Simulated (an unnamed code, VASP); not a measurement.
# Sr5Al2Sb6 (Pnma) in two plane-wave programs

One calculation is typed for both programs; each brings its own data sets. How far apart do they land? The structure shown is the start of the unnamed-code relaxation below; VASP solves that cell, so the two are compared at the walk's first step.

Program: the unnamed code. Level of theory: plane waves, with VASP 6.6.1 beside it; PBEsol. Results are calculated unless marked as measured.

### Step 1. The structure

The cell holds 52 atoms: 20 Sr, 8 Al and 24 Sb. Cell: a = 12.217 Å, b = 10.420 Å, c = 13.516 Å, α = 90.0°, β = 90.0°, γ = 90.0°.

### Step 2. The unnamed code: relaxation, PBEsol

The unnamed code runs on its default PAW (the set named soft_2) files.

The two programs are compared at the cell with which this relaxation starts, whose forces are those of its first step.

input.yaml reads:

```yaml
crystal:
  lattice:
    - [12.216892, 0.0, 0.0]
    - [0.0, 10.4202742, 0.0]
    - [0.0, 0.0, 13.516077]
  atoms:
    - { symbol: Sr, position: [0.8304241, 0.97810884, 0.53459507] }
    - { symbol: Sr, position: [0.16213797, 0.25, 0.18553297] }
    - { symbol: Sr, position: [0.6695759, 0.47810884, 0.03459507] }
    - { symbol: Sr, position: [0.3304241, 0.52189116, 0.96540493] }
    - { symbol: Sr, position: [0.58002004, 0.47442649, 0.73739597] }
    - { symbol: Sr, position: [0.91997996, 0.52557351, 0.23739597] }
    - { symbol: Sr, position: [0.33786203, 0.75, 0.68553297] }
    - { symbol: Sr, position: [0.1695759, 0.47810884, 0.46540493] }
    - { symbol: Sr, position: [0.08002004, 0.02557351, 0.76260403] }
    - { symbol: Sr, position: [0.58002004, 0.02557351, 0.73739597] }
    - { symbol: Sr, position: [0.41997996, 0.52557351, 0.26260403] }
    - { symbol: Sr, position: [0.83786203, 0.75, 0.81446703] }
    - { symbol: Sr, position: [0.3304241, 0.97810884, 0.96540493] }
    - { symbol: Sr, position: [0.8304241, 0.52189116, 0.53459507] }
    - { symbol: Sr, position: [0.6695759, 0.02189116, 0.03459507] }
    - { symbol: Sr, position: [0.08002004, 0.47442649, 0.76260403] }
    - { symbol: Sr, position: [0.41997996, 0.97442649, 0.26260403] }
    - { symbol: Sr, position: [0.91997996, 0.97442649, 0.23739597] }
    - { symbol: Sr, position: [0.66213797, 0.25, 0.31446703] }
    - { symbol: Sr, position: [0.1695759, 0.02189116, 0.46540493] }
    - { symbol: Al, position: [0.57876888, 0.75, 0.43330908] }
    - { symbol: Al, position: [0.42123112, 0.25, 0.56669092] }
    - { symbol: Al, position: [0.81031108, 0.25, 0.70039978] }
    - { symbol: Al, position: [0.18968892, 0.75, 0.29960022] }
    - { symbol: Al, position: [0.92123112, 0.25, 0.93330908] }
    - { symbol: Al, position: [0.68968892, 0.75, 0.20039978] }
    - { symbol: Al, position: [0.07876888, 0.75, 0.06669092] }
    - { symbol: Al, position: [0.31031108, 0.25, 0.79960022] }
    - { symbol: Sb, position: [0.64460412, 0.75, 0.62137766] }
    - { symbol: Sb, position: [0.82668665, 0.05683084, 0.82916545] }
    - { symbol: Sb, position: [0.67331335, 0.94316916, 0.32916545] }
    - { symbol: Sb, position: [0.95419871, 0.25, 0.37856013] }
    - { symbol: Sb, position: [0.32668665, 0.05683084, 0.67083455] }
    - { symbol: Sb, position: [0.64845626, 0.25, 0.56446763] }
    - { symbol: Sb, position: [0.32668665, 0.44316916, 0.67083455] }
    - { symbol: Sb, position: [0.17331335, 0.55683084, 0.17083455] }
    - { symbol: Sb, position: [0.49987959, 0.25, 0.91022123] }
    - { symbol: Sb, position: [0.35154374, 0.75, 0.43553237] }
    - { symbol: Sb, position: [0.14845626, 0.25, 0.93553237] }
    - { symbol: Sb, position: [0.45419871, 0.25, 0.12143987] }
    - { symbol: Sb, position: [0.67331335, 0.55683084, 0.32916545] }
    - { symbol: Sb, position: [0.35539588, 0.25, 0.37862234] }
    - { symbol: Sb, position: [0.14460412, 0.75, 0.87862234] }
    - { symbol: Sb, position: [0.17331335, 0.94316916, 0.17083455] }
    - { symbol: Sb, position: [0.00012041, 0.75, 0.41022123] }
    - { symbol: Sb, position: [0.04580129, 0.75, 0.62143987] }
    - { symbol: Sb, position: [0.54580129, 0.75, 0.87856013] }
    - { symbol: Sb, position: [0.50012041, 0.75, 0.08977877] }
    - { symbol: Sb, position: [0.99987959, 0.25, 0.58977877] }
    - { symbol: Sb, position: [0.85154374, 0.75, 0.06446763] }
    - { symbol: Sb, position: [0.82668665, 0.44316916, 0.82916545] }
    - { symbol: Sb, position: [0.85539588, 0.25, 0.12137766] }
basis:
  ecutwfc: 420
  xc_grid: 2
hamiltonian:
  xc: pbesol
kpoints:
  mp_grid: { grid: [3, 3, 2] }
scf:
  occupations: { method: fermi_dirac, width: 0.01 }
  max_iter: 150
output:
  forces: true
  stress: true
relax:
  f_tol: 0.01
  max_steps: 60
  cell: {}
checkpoint:
  write: "../pbesol.run"
  compress: false
  write_wavefunctions: false
  write_every: 100000
```

Run with:

```
$ dft run input.yaml --threads 8 --pin off --max-ram 13189MiB --backend cpu --events-out ev --progress --plain --runs-dir out
```

Numbers of over 12 decimals in the logs are rounded to 6 here.

The program printed:

```text
Engine: dft, x86_64-unknown-linux-gnu
Pseudopotentials: kind: paw
Pseudopotential: Sr, paw, valence charge 10, recommended cutoff 420 eV (normal), Sr.paw
Pseudopotential: Al, paw, valence charge 3, recommended cutoff 420 eV (normal), Al.paw
Pseudopotential: Sb, paw, valence charge 15, recommended cutoff 420 eV (normal), Sb.paw
Functional definition: PBEsol
  exchange = pbesol_x
  correlation = pbesol_c
Crystal: 52 atoms, lattice volume = 1720.642 Å³
Basis set: ecut = 420 eV, 33659 PW (Γ), exchange–correlation on 180×144×192 points (8 copies of the dense FFT grid, shifted against one another)
Bands: 351, of which v1, the nominal top of the filled ones, is band 292 counted from 1 (291 counted from 0)
Symmetry: 8 space group operations
Space group: Pnma (ITA 62), of the structure as read, at distance tolerance 1.2e-4 Å
k-points: 8 of 18
Non-local potential: Sr, projectors of the file, l = 0: 3, l = 1: 2, l = 2: 2
Non-local potential: Al, projectors of the file, l = 0: 2, l = 1: 2, l = 2: 1
Non-local potential: Sb, projectors of the file, l = 0: 2, l = 1: 2, l = 2: 2, l = 3: 2
PAW form: soft (Blöchl's): semilocal exchange-correlation on the pseudo side does not see the compensation charge
PAW frozen core: Sr, regenerated for the run's functional, and the local potential with it (the file was generated under x = pbe(κ = 0.804, μ = 0.219515), c = pbe(β = 0.066725))
PAW frozen core: Al, regenerated for the run's functional, and the local potential with it (the file was generated under x = pbe(κ = 0.804, μ = 0.219515), c = pbe(β = 0.066725))
PAW frozen core: Sb, regenerated for the run's functional, and the local potential with it (the file was generated under x = pbe(κ = 0.804, μ = 0.219515), c = pbe(β = 0.066725))
PAW one-centre angular grid: Sr, 110 points (default); XC on 64 Gauss nodes
PAW one-centre angular grid: Al, 110 points (default); XC on 64 Gauss nodes
PAW one-centre angular grid: Sb, 590 points (default); XC on 64 Gauss nodes
Initial density: superposition of atomic densities (neutral atoms: chi_scale 0, normalization atom), corrected by the library's trained network
Initial wavefunctions: pseudopotential atomic-orbital guess
Functional: x = pbesol(κ = 0.804, μ = 0.123457), c = pbesol(β = 0.046)
SCF iter   1: F=—  HF=-227877.242373 eV  |F-HF|=—  |Δ(HF+E_count)|=         —  Δρ=2.55e-3  dr2=1.81e-1  ethr=1.77e-3  ⟨swp⟩=8.1  Hψ=12656  notcnv=0  defer=188
preconditioner: auto → Resta (q_TF=auto, 2.279 Å⁻¹)  ε∞=4.8  [insulator: Δε(μ)=0.751 eV  Ē_g=6.241 eV  σ=0.010 eV  W_gap=1.00  n_scr=342 (ndim 8)  ℏωp=12.1 eV  f_vac=0.013  D(μ)=0.00/eV (n_scr^D=0)  ε∞_Penn≈4.8]
SCF iter   2: F=—  HF=-227877.214533 eV  |F-HF|=—  |Δ(HF+E_count)|=   2.78e-2  Δρ=1.53e-3  dr2=5.15e-2  ethr=3.09e-5  ⟨swp⟩=3.0  Hψ=4543  notcnv=0  defer=424
SCF iter   3: F=—  HF=-227877.209195 eV  |F-HF|=—  |Δ(HF+E_count)|=   5.34e-3  Δρ=5.40e-4  dr2=4.74e-3  ethr=8.81e-6  ⟨swp⟩=3.0  Hψ=4656  notcnv=0  defer=424
SCF iter   4: F=—  HF=-227877.207204 eV  |F-HF|=—  |Δ(HF+E_count)|=   1.99e-3  Δρ=2.04e-4  dr2=7.50e-4  ethr=8.11e-7  ⟨swp⟩=2.0  Hψ=4560  notcnv=0  defer=424
SCF iter   5: F=—  HF=-227877.207214 eV  |F-HF|=—  |Δ(HF+E_count)|=   9.30e-6  Δρ=5.08e-5  dr2=4.94e-5  ethr=1.28e-7  ⟨swp⟩=2.0  Hψ=4560  notcnv=0  defer=424
SCF iter   6: F=—  HF=-227877.208727 eV  |F-HF|=—  |Δ(HF+E_count)|=   1.51e-3  Δρ=1.32e-5  dr2=6.31e-6  ethr=8.46e-9  ⟨swp⟩=2.0  Hψ=4615  notcnv=0  defer=424
SCF iter   7: F=—  HF=-227877.208730 eV  |F-HF|=—  |Δ(HF+E_count)|=   2.73e-6  Δρ=5.22e-6  dr2=9.69e-7  ethr=1.08e-9  ⟨swp⟩=2.0  Hψ=4560  notcnv=0  defer=424
SCF iter   8: F=-227877.208730 eV  HF=-227877.208730 eV  |F-HF|=5.91e-8  |Δ(HF+E_count)|=   5.00e-7  Δρ=1.46e-6  dr2=8.10e-8  ethr=1.71e-11  ⟨swp⟩=3.2  Hψ=11808  notcnv=0
SCF 1 converged in 8 iterations: F = -227877.208730 eV  dr2 = 8.10e-8
  greatest PAW one-centre occupation: 0.996 electrons in one spin orbital (limit 2), on the Sb atom at site 45 (counted from 0), in its partial waves of l = 2
relax step   1: F+E_penalty+E_count = -227877.20873048 eV  Δ(F+E_penalty+E_count) = +0.000e0 eV  max|allowed force component| = 1.354e-1 eV/Å  Δτ_max = 0.0000 Å  P = -1.405 GPa  Ω = 1720.642 Å³  (8 SCF iters, dr2 threshold 1.00e-7 eV, accepted)
Crystal: 52 atoms, lattice volume = 1638.395 Å³
Basis set: ecut = 420 eV, 32019 PW (Γ), exchange–correlation on 180×144×192 points (8 copies of the dense FFT grid, shifted against one another)
Initial density: handed on by an earlier stage of this run
Initial wavefunctions: those handed on with the density
iter 1 solved again at ethr=5.24e-5 eV; its pass at ethr=3.10e-3 eV (dr2=3.06e-1 eV) is discarded
SCF iter   1: F=—  HF=-227877.666720 eV  |F-HF|=—  |Δ(HF+E_count)|=         —  Δρ=2.72e-3  dr2=3.37e-1  ethr=5.24e-5  ⟨swp⟩=7.4  Hψ=13844  notcnv=0
[...]
SCF converged after 5 iterations
Free energy (F): -227877.595587 eV
Harris-Foulkes:  -227877.595587 eV  (|F-HF|=2.91e-11)
Internal energy: -227877.595587 eV  (E = F + TS)
E sigma→0 (E₀):  -227877.595587 eV
Fermi energy:    8.316596 eV
--- Per-component energies (eV) ---
  E_band       = -6304.563047
  E_kinetic    = 10088.869837
  E_local      = -56589.115244  (includes V_loc(G=0)·N_el)
  E_nonlocal   = 12905.989071
  E_hartree    = 22932.163433
  E_xc         = -7054.698702
  E_vxc        = -5793.553450  (∫ρ·V_xc dr)
  E_paw        = -164551.666126  (= ΣΔE_a)
  E_vpaw       = -12781.080490  (= ΣTr[D̂ρ^β])
  E_aug_tail   = -0.000087  (compensation charges beyond the density's cutoff)
  E_ewald      = -45619.942398
  E_core_change = 10.804629  (= ΣΔE_core)
  E_smearing   = -0.000000  (= −TS)
  E_closure    = -0.000000  (closes the sum)
  Σ components = -227877.595587   (vs F -227877.595587, Δ=0.00e0)
--- Forces (eV/Å), atoms counted from 1 ---
  atom   1  Sr    -0.00002002    -0.00020740    -0.00010863
  atom   2  Sr    -0.00086159    -0.00000000    -0.00076326
  atom   3  Sr     0.00002002    -0.00020740    -0.00010863
  atom   4  Sr    -0.00002002     0.00020740     0.00010863
  atom   5  Sr    -0.00030504     0.00084561    -0.00033530
  atom   6  Sr     0.00030504    -0.00084561    -0.00033530
  atom   7  Sr     0.00086159     0.00000000    -0.00076326
  atom   8  Sr     0.00002002    -0.00020740     0.00010863
  atom   9  Sr    -0.00030504    -0.00084561     0.00033530
  atom  10  Sr    -0.00030504    -0.00084561    -0.00033530
  atom  11  Sr     0.00030504    -0.00084561     0.00033530
  atom  12  Sr     0.00086159     0.00000000     0.00076326
  atom  13  Sr    -0.00002002    -0.00020740     0.00010863
  atom  14  Sr    -0.00002002     0.00020740    -0.00010863
  atom  15  Sr     0.00002002     0.00020740    -0.00010863
  atom  16  Sr    -0.00030504     0.00084561     0.00033530
  atom  17  Sr     0.00030504     0.00084561     0.00033530
  atom  18  Sr     0.00030504     0.00084561    -0.00033530
  atom  19  Sr    -0.00086159    -0.00000000     0.00076326
  atom  20  Sr     0.00002002     0.00020740     0.00010863
  atom  21  Al    -0.00007861     0.00000000    -0.00120454
  atom  22  Al     0.00007861     0.00000000     0.00120454
  atom  23  Al    -0.00173911     0.00000000     0.00027278
  atom  24  Al     0.00173911    -0.00000000    -0.00027278
[...]
atom  45  Sb    -0.00068359     0.00000000    -0.00097541
  atom  46  Sb    -0.00302820    -0.00000000     0.00139501
  atom  47  Sb    -0.00302820    -0.00000000    -0.00139501
  atom  48  Sb    -0.00068359     0.00000000     0.00097541
  atom  49  Sb     0.00068359     0.00000000     0.00097541
  atom  50  Sb    -0.00187991    -0.00000000     0.00075422
  atom  51  Sb     0.00024552    -0.00053248     0.00000937
  atom  52  Sb    -0.00078552    -0.00000000     0.00078722
  max |Σ_I F_I| component: 1.74e-18 eV/Å
--- Stress (GPa, compression-positive) ---
        0.000541       0.000000       0.000000
        0.000000      -0.000332       0.000000
        0.000000       0.000000      -0.001069
  P = ⅓ Tr σ = -0.0003 GPa (-0.003 kbar)
--- Relaxed structure (6 steps of the walk, 6 accepted, 1 SCFs on fresh bases) ---
  F+E_penalty+E_count = -227877.59558735 eV   max|allowed force component| = 3.028e-3 eV/Å   (the final SCF, on the basis selected at the relaxed cell)
  cell:  # Å, volume = 1646.8527 Å³
    - [12.044168, 0.0, 0.0]
    - [0.0, 10.322158, 0.0]
    - [0.0, 0.0, 13.246693]
  atoms:
    - { symbol: Sr, position: [0.832946, 0.979701, 0.537436] }
    - { symbol: Sr, position: [0.160676, 0.25, 0.187830] }
    - { symbol: Sr, position: [0.667054, 0.479701, 0.037436] }
    - { symbol: Sr, position: [0.332946, 0.520299, 0.962564] }
    - { symbol: Sr, position: [0.580443, 0.471557, 0.736300] }
    - { symbol: Sr, position: [0.919557, 0.528443, 0.236300] }
    - { symbol: Sr, position: [0.339324, 0.75, 0.687830] }
    - { symbol: Sr, position: [0.167054, 0.479701, 0.462564] }
    - { symbol: Sr, position: [0.080443, 0.028443, 0.763700] }
    - { symbol: Sr, position: [0.580443, 0.028443, 0.736300] }
    - { symbol: Sr, position: [0.419557, 0.528443, 0.263700] }
    - { symbol: Sr, position: [0.839324, 0.75, 0.812170] }
    - { symbol: Sr, position: [0.332946, 0.979701, 0.962564] }
    - { symbol: Sr, position: [0.832946, 0.520299, 0.537436] }
    - { symbol: Sr, position: [0.667054, 0.020299, 0.037436] }
    - { symbol: Sr, position: [0.080443, 0.471557, 0.763700] }
    - { symbol: Sr, position: [0.419557, 0.971557, 0.263700] }
    - { symbol: Sr, position: [0.919557, 0.971557, 0.236300] }
    - { symbol: Sr, position: [0.660676, 0.25, 0.312170] }
    - { symbol: Sr, position: [0.167054, 0.020299, 0.462564] }
    - { symbol: Al, position: [0.576952, 0.75, 0.434265] }
    - { symbol: Al, position: [0.423048, 0.25, 0.565735] }
    - { symbol: Al, position: [0.812636, 0.25, 0.702581] }
    - { symbol: Al, position: [0.187364, 0.75, 0.297419] }
    - { symbol: Al, position: [0.923048, 0.25, 0.934265] }
    - { symbol: Al, position: [0.687364, 0.75, 0.202581] }
    - { symbol: Al, position: [0.076952, 0.75, 0.065735] }
    - { symbol: Al, position: [0.312636, 0.25, 0.797419] }
    - { symbol: Sb, position: [0.645454, 0.75, 0.625275] }
    - { symbol: Sb, position: [0.826274, 0.053858, 0.831988] }
    - { symbol: Sb, position: [0.673726, 0.946142, 0.331988] }
    - { symbol: Sb, position: [0.951911, 0.25, 0.375273] }
    - { symbol: Sb, position: [0.326274, 0.053858, 0.668012] }
    - { symbol: Sb, position: [0.651387, 0.25, 0.561965] }
    - { symbol: Sb, position: [0.326274, 0.446142, 0.668012] }
    - { symbol: Sb, position: [0.173726, 0.553858, 0.168012] }
    - { symbol: Sb, position: [0.503586, 0.25, 0.909747] }
    - { symbol: Sb, position: [0.348613, 0.75, 0.438035] }
    - { symbol: Sb, position: [0.151387, 0.25, 0.938035] }
    - { symbol: Sb, position: [0.451911, 0.25, 0.124727] }
    - { symbol: Sb, position: [0.673726, 0.553858, 0.331988] }
    - { symbol: Sb, position: [0.354546, 0.25, 0.374725] }
    - { symbol: Sb, position: [0.145454, 0.75, 0.874725] }
    - { symbol: Sb, position: [0.173726, 0.946142, 0.168012] }
    - { symbol: Sb, position: [-0.00358582, 0.75, 0.409747] }
    - { symbol: Sb, position: [0.048089, 0.75, 0.624727] }
    - { symbol: Sb, position: [0.548089, 0.75, 0.875273] }
    - { symbol: Sb, position: [0.496414, 0.75, 0.090253] }
    - { symbol: Sb, position: [1.003586, 0.25, 0.590253] }
    - { symbol: Sb, position: [0.848613, 0.75, 0.061965] }
    - { symbol: Sb, position: [0.826274, 0.446142, 0.831988] }
    - { symbol: Sb, position: [0.854546, 0.25, 0.125275] }
```

It took 3.9 min on 8 threads of Intel Xeon Platinum 8488C (Sapphire Rapids), shared host; peak memory 9.6 GiB.

[end of part 1 of 2]

[Lines on the potential files, build, host, timing and source positions are cut from VASP's logs without a mark.]

[Logs are printed without paths, hosts, clocks, repeated set-up lines and the standing remarks that a program may print on its own settings, such as how far it seeks lower states.]

[Hosts, paths, dates, database ids (printed as entryN), source tags and the programs' standing remarks are cut or masked in the printed files.]

[VASP runs that did not converge can be left out without a line of their own.]
